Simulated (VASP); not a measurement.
Ba2YReO5 (a cell with a defect): single point with PBE

The system is Ba2YReO5 (a cell with a defect).

```
Ba Y O Re
1.0
     0.00000    4.13285    4.13285
     4.13285    0.00000    4.13285
     4.13285    4.13285    0.00000
Ba Y O Re
2 1 5 1
Direct
  0.24747 0.25607 0.25299
  0.76064 0.74379 0.74056
  0.50590 0.50352 0.49344
  0.74948 0.23371 0.24137
  0.22757 0.75563 0.76321
  0.74822 0.22986 0.76755
  0.27474 0.83369 0.16268
  0.75049 0.77650 0.22070
  0.00610 0.00382 0.99314
```

```yaml
Program: VASP 6.6.1
Task: single point
Functional: PBE
Potentials_or_basis: VASP PAW PBE potentials, release 64 (Ba_sv, Y_sv, O, Re)
Cutoff: 520 eV
k_mesh: 3 × 3 × 3
Occupations: methfessel-paxton, width 0.15 eV
Spin: no spin polarisation
```

```
Pressure               : 8.4 GPa
Largest force          : 0.883 eV/Å
Band gap on the k mesh : none (metal or under the smearing width)
```

Forces on the atoms (eV/Å):
```
Ba  -0.011 -0.076  0.056
Ba   0.021 -0.094  0.032
Y   -0.003 -0.068  0.077
O    0.252  0.052  0.131
O   -0.247  0.038  0.127
O   -0.008 -0.241  0.092
O    0.006  0.700 -0.538
O   -0.001 -0.017 -0.208
Re  -0.007 -0.293  0.232
```

Stress tensor (GPa, compression positive):
```
11.57 -0.01 -0.01
-0.01  8.11  3.43
-0.01  3.43  5.51
```

Levels at points of the mesh, in eV from the Fermi level:
```
           k point  band 31  band 32  band 33  band 34  band 35  band 36  band 37  band 38
(0.00, 0.00, 0.00)    -3.07    -2.89    -1.56    -0.55    -0.20    -0.14     1.77     2.12
```

It took 70 s on 1 thread of Intel(R) Xeon(R) 6975P-C (Granite Rapids), with other jobs on the host, peak memory 0.39 GiB.

Caveat: the k mesh is coarse (spacing up to 0.44 Å⁻¹), so the values aren't converged. The run has no spin-orbit coupling, so splittings on Ba, Re are missing.
